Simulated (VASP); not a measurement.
# CuS (Fm-3m) in VASP: single point with PBEsol

Aim: the single point of CuS with PBEsol.

Program: VASP 6.6.1. These are calculated values, not measurements. Logs are shortened: lines on timing, memory, paths and dates and some standing lists are left out, and cuts for length are marked.

**1. The cell of the first run**

The structure is cubic, space group Fm-3m (No. 225). Conventional cell: a = 4.880 Å, b = 4.880 Å, c = 4.880 Å, α = 90.00°, β = 90.00°, γ = 90.00°. Within 3.2 Å of Cu (site symmetry m-3m) lie 6 S at 2.44 Å. S (site symmetry m-3m) has 6 Cu at 2.44 Å within 3.2 Å.

**2. Single point, PBEsol**

INCAR

```
SYSTEM = CuS
PREC = Accurate
ENCUT = 520
EDIFF = 1E-6
ISMEAR = 0
SIGMA = 0.15
LREAL = .FALSE.
LASPH = .TRUE.
NELM = 60
ALGO = Normal
ISIF = 2
LWAVE = .FALSE.
LCHARG = .FALSE.
GGA = PS
NBANDS = 16
```

KPOINTS

```
regular mesh
0
G
  16 16 16
  0 0 0
```

POSCAR

```
CuS
1.0
    0.0000000000      2.4399030000      2.4399030000
    2.4399030000      0.0000000000      2.4399030000
    2.4399030000      2.4399030000      0.0000000000
Cu S
1 1
Direct
    0.0000000000      0.0000000000      0.0000000000
    0.5000000000      0.5000000000      0.5000000000
```

Potentials or basis: VASP PAW PBE potentials, release 64 (Cu, S).

On the command line:

```console
cat potpaw_PBE.64/Cu/POTCAR potpaw_PBE.64/S/POTCAR > POTCAR
mpirun -np 1 vasp_std > vasp.out
```

OUTCAR:

```text
SYSTEM = CuS
   PREC = Accurate
   ENCUT = 520
   EDIFF = 1E-6
   ISMEAR = 0
   LREAL = .FALSE.
   LASPH = .TRUE.
   NELM = 60
   ISIF = 2
   GGA = PS

 ion  position               nearest neighbor table
   1  0.000  0.000  0.000-   2 2.44   2 2.44   2 2.44   2 2.44   2 2.44   2 2.44
   2  0.500  0.500  0.500-   1 2.44   1 2.44   1 2.44   1 2.44   1 2.44   1 2.44

  LATTYP: Found a face centered cubic cell.
 ALAT       =     4.8798060000

  Lattice vectors:

 A1 = (   0.0000000000,   2.4399030000,   2.4399030000)
 A2 = (   2.4399030000,   0.0000000000,   2.4399030000)
 A3 = (   2.4399030000,   2.4399030000,   0.0000000000)

Analysis of symmetry for initial positions (statically):
=====================================================================
 Subroutine PRICEL returns:
 Original cell was already a primitive cell.

 Routine SETGRP: Setting up the symmetry group for a
 face centered cubic supercell.

 Subroutine GETGRP returns: Found 48 space group operations
 (whereof 48 operations were pure point group operations)
 out of a pool of 48 trial point group operations.

The static configuration has the point symmetry O_h .

Analysis of symmetry for dynamics (positions and initial velocities):
=====================================================================
 Subroutine PRICEL returns:
 Original cell was already a primitive cell.

 Routine SETGRP: Setting up the symmetry group for a
 face centered cubic supercell.

 Subroutine GETGRP returns: Found 48 space group operations
 (whereof 48 operations were pure point group operations)
 out of a pool of 48 trial point group operations.

The dynamic configuration has the point symmetry O_h .

 Subroutine INISYM returns: Found 48 space group operations
 (whereof 48 operations are pure point group operations),
 and found     1 'primitive' translations

----------------------------------------------------------------------------------------

                                     Primitive cell

  volume of cell :      29.0501

  direct lattice vectors                    reciprocal lattice vectors
     0.000000000  2.439903000  2.439903000    -0.204926179  0.204926179  0.204926179
     2.439903000  0.000000000  2.439903000     0.204926179 -0.204926179  0.204926179
     2.439903000  2.439903000  0.000000000     0.204926179  0.204926179 -0.204926179

  length of vectors
     3.450543913  3.450543913  3.450543913     0.354942555  0.354942555  0.354942555

  position of ions in fractional coordinates (direct lattice)
     0.000000000  0.000000000  0.000000000
     0.500000000  0.500000000  0.500000000

  ion indices of the primitive-cell ions
   primitive index   ion index
                 1           1
                 2           2

----------------------------------------------------------------------------------------

 KPOINTS: regular mesh

Automatic generation of k-mesh.
 Grid dimensions read from file:
 generate k-points for:   16   16   16

 Generating k-lattice:

  Cartesian coordinates                     Fractional coordinates (reciprocal lattice)
    -0.012807886  0.012807886  0.012807886     0.062500000  0.000000000  0.000000000
     0.012807886 -0.012807886  0.012807886     0.000000000  0.062500000  0.000000000
     0.012807886  0.012807886 -0.012807886     0.000000000  0.000000000  0.062500000

  Length of vectors
     0.022183910  0.022183910  0.022183910

  Shift w.r.t. Gamma in fractional coordinates (k-lattice)
     0.000000000  0.000000000  0.000000000

 Subroutine IBZKPT returns following result:
 ===========================================

 Found    145 irreducible k-points:

 Following reciprocal coordinates:
            Coordinates               Weight
  0.000000  0.000000  0.000000      1.000000
  0.062500  0.000000  0.000000      8.000000
  0.125000  0.000000  0.000000      8.000000
  0.187500  0.000000  0.000000      8.000000
  0.250000  0.000000  0.000000      8.000000
  0.312500  0.000000  0.000000      8.000000
[... 16 lines left out ...]
 -0.125000  0.062500  0.000000     24.000000
 -0.062500  0.062500  0.000000     12.000000
 [... further k-points ...]
   k-points           NKPTS =    145   k-points in BZ     NKDIM =    145   number of bands    NBANDS=     16
   number of dos      NEDOS =    301   number of ions     NIONS =      2
   total plane-waves  NPLWV =  21952
   dimension x,y,z NGX =    28 NGY =   28 NGZ =   28
   dimension x,y,z NGXF=    56 NGYF=   56 NGZF=   56
   ions per type =               1   1
   NGX,Y,Z   is equivalent  to a cutoff of  13.49, 13.49, 13.49 a.u.
   NGXF,Y,Z  is equivalent  to a cutoff of  26.98, 26.98, 26.98 a.u.
 SYSTEM =  CuS
   PREC   = accura    normal or accurate (medium, high low for compatibility)
   ISTART =      0    job   : 0-new  1-cont  2-samecut
   ICHARG =      2    charge: 1-file 2-atom 10-const
   ISPIN  =      1    spin polarized calculation?
   LNONCOLLINEAR =      F non collinear calculations
   LSORBIT =      F    spin-orbit coupling
   LASPH  =      T    aspherical Exc in radial PAW
   ENCUT  =  520.0 eV  38.22 Ry    6.18 a.u.   6.42  6.42  6.42*2*pi/ulx,y,z
   NELM   =     60;   NELMIN=  2; NELMDL= -5     # of ELM steps
   EDIFF  = 0.1E-05   stopping-criterion for ELM
   LREAL  =      F    real-space projection
   EDIFFG = 0.1E-04   stopping-criterion for IOM
   NSW    =      0    number of steps for IOM
   IBRION =     -1    ionic relax: 0-MD 1-quasi-New 2-CG
   NFREE  =      0    steps in history (QN), initial steepest desc. (CG)
   ISIF   =      2    stress and relaxation
   ISYM   =      2    0-nonsym 1-usesym 2-fastsym
   POTIM  = 0.5000    time-step for ionic-motion
   TEBEG  =    0.0;   TEEND  =   0.0 temperature during run
   PSTRESS=    0.0 pullay stress
   NELECT =      17.0000    total number of electrons
   NUPDOWN=      -1.0000    fix difference up-down
   EMIN   =  10.00;   EMAX   =-10.00  energy-range for DOS
   EFERMI =   0.00;   METHOD = LEGACY
   ISMEAR =     0;   SIGMA  =   0.15  broadening in eV -4-tet -1-fermi 0-gaus
   EFERMI_NEDOS =   21; number of points for ismear=-14 and -15
   IALGO  =     38    algorithm
   IMIX   =      4    mixing-type and parameters
     AMIX     =   0.40;   BMIX     =  1.00
     AMIX_MAG =   1.60;   BMIX_MAG =  1.00
  volume/ion in A,a.u.               =      14.53        98.02
  Fermi-wavevector in a.u.,A,eV,Ry     =   1.369331  2.587661 25.511857  1.875069
  Thomas-Fermi vector in A             =   2.495216
   LORBIT       =      0    0 simple, 1 ext, 2 COOP (PROOUT), +10 PAW based schemes
   GGA     = PS    functional components
   LHFCALC =     F    Hartree Fock is set to
   AEXX    =    0.0000 exact exchange contribution
   IVDW    =     0    specifies the selected vdW correction
   LEPSILON=     F    determine dielectric tensor
   LRPA    =     F    only Hartree local field effects (RPA)
 non-spin polarized calculation
 Gauss-broadening in eV      SIGMA  =   0.15
  energy-cutoff  :      520.00
  volume of cell :       29.05
 maximum number of plane-waves:       817
 NGX is ok and might be reduce to    28
   NGX = 13   NGY = 13   NGZ = 13

 number of electron      16.9999986 magnetization

 Free energy of the ion-electron system (eV)
  ---------------------------------------------------
  ext. energy  EPLUGINS =         0.00000000
  ---------------------------------------------------
  free energy    TOTEN  =        -8.98286663 eV

  energy without entropy =       -8.97338323  energy(sigma->0) =       -8.97812493

 E-fermi :   6.7297     XC(G=0): -11.5899

 val. band max:        6.7121290297   @ k =  -0.4375   0.1250   0.0000
 cond. band min:       6.7859246077   @ k =  -0.3125   0.3125   0.0000
 fundamental gap:      0.0737955780
 Fermi energy:         6.7296924157

 k-point     1 :       0.0000    0.0000    0.0000
  band No.  band energies     occupation
      1      -8.0396      2.00000
      2       3.7953      2.00000
      3       3.7953      2.00000
      4       3.8451      2.00000
      5       3.8451      2.00000
      6       3.8451      2.00000
[... 8 lines left out ...]
     15      19.9127      0.00000
     16      19.9127      0.00000

 k-point     2 :       0.0625    0.0000    0.0000
  band No.  band energies     occupation
      1      -7.9877      2.00000
      2       3.7134      2.00000
      3       3.7134      2.00000
      4       3.7843      2.00000
      5       3.8555      2.00000
      6       3.8555      2.00000
[... 8 lines left out ...]
     15      18.9487      0.00000
     16      19.9397      0.00000

 k-point     3 :       0.1250    0.0000    0.0000
  band No.  band energies     occupation
      1      -7.8345      2.00000
      2       3.4998      2.00000
      3       3.4998      2.00000
      4       3.5257      2.00000
      5       3.8987      2.00000
      6       3.8987      2.00000
[... 8 lines left out ...]
     15      18.1087      0.00000
     16      19.9716      0.00000

 k-point     4 :       0.1875    0.0000    0.0000
  band No.  band energies     occupation
      1      -7.5881      2.00000
      2       2.9077      2.00000
      3       3.2359      2.00000
      4       3.2359      2.00000
      5       3.9665      2.00000
      6       3.9665      2.00000
[... 8 lines left out ...]
     15      18.0479      0.00000
     16      19.7230      0.00000
[... 324 lines left out ...]
 k-point    22 :      -0.1875    0.0625    0.0000
  band No.  band energies     occupation
      1      -7.4465      2.00000
      2       2.5377      2.00000
      3       3.0532      2.00000
      4       3.2422      2.00000
      5       3.9755      2.00000
      6       4.0149      2.00000
[... 8 lines left out ...]
     15      19.0883      0.00000
     16      20.1640      0.00000

 k-point    23 :      -0.1250    0.0625    0.0000
  band No.  band energies     occupation
      1      -7.7183      2.00000
      2       3.1970      2.00000
      3       3.3013      2.00000
      4       3.5349      2.00000
      5       3.9115      2.00000
      6       3.9358      2.00000
[... 8 lines left out ...]
     15      18.7845      0.00000
     16      20.4336      0.00000

 k-point    24 :      -0.0625    0.0625    0.0000
  band No.  band energies     occupation
      1      -7.9022      2.00000
      2       3.5378      2.00000
      3       3.5801      2.00000
      4       3.7281      2.00000
      5       3.8717      2.00000
      6       3.8750      2.00000
[... 8 lines left out ...]
     15      18.9323      0.00000
     16      20.3677      0.00000

 [... further k-points ...]
[... 5 lines left out ...]
  --------------------------------------------------------------------------------------
  -------------------------------------------------------------------------------------
  Total       -0.8630179     -0.8630179     -0.8630179      0.0000000     -0.0000000     -0.0000000
  in kB      -47.5973440    -47.5973440    -47.5973440      0.0000000     -0.0000000     -0.0000000
  external PRESSURE =     -47.5973440 kB  Pullay stress =       0.0000000 kB

 VOLUME and BASIS-vectors are now :
 -----------------------------------------------------------------------------
  energy-cutoff  :      520.00
  volume of cell :       29.05
      direct lattice vectors                 reciprocal lattice vectors
     0.000000000  2.439903000  2.439903000    -0.204926179  0.204926179  0.204926179
     2.439903000  0.000000000  2.439903000     0.204926179 -0.204926179  0.204926179
     2.439903000  2.439903000  0.000000000     0.204926179  0.204926179 -0.204926179

 POSITION                                       TOTAL-FORCE (eV/Angst)
 -----------------------------------------------------------------------------------
      0.00000      0.00000      0.00000         0.000000     -0.000000      0.000000
      2.43990      2.43990      2.43990        -0.000000      0.000000     -0.000000
 -----------------------------------------------------------------------------------
    total drift:                               -0.000000      0.000000      0.000000

  FREE ENERGIE OF THE ION-ELECTRON SYSTEM (eV)
  ---------------------------------------------------
  free  energy   TOTEN  =        -8.9828666285 eV

  energy  without entropy=       -8.9733832264  energy(sigma->0) =       -8.97812493
```

Wall time 1.8 min (1 thread of AMD EPYC 7R13, shared host); peak memory 0.17 GiB.

What came out:

| Item | Value |
| --- | --- |
| Free energy | -8.9829 eV |
| Pressure | -4.8 GPa |

Caveat: the PAW data sets were made with another functional, which shifts forces and pressure a little.
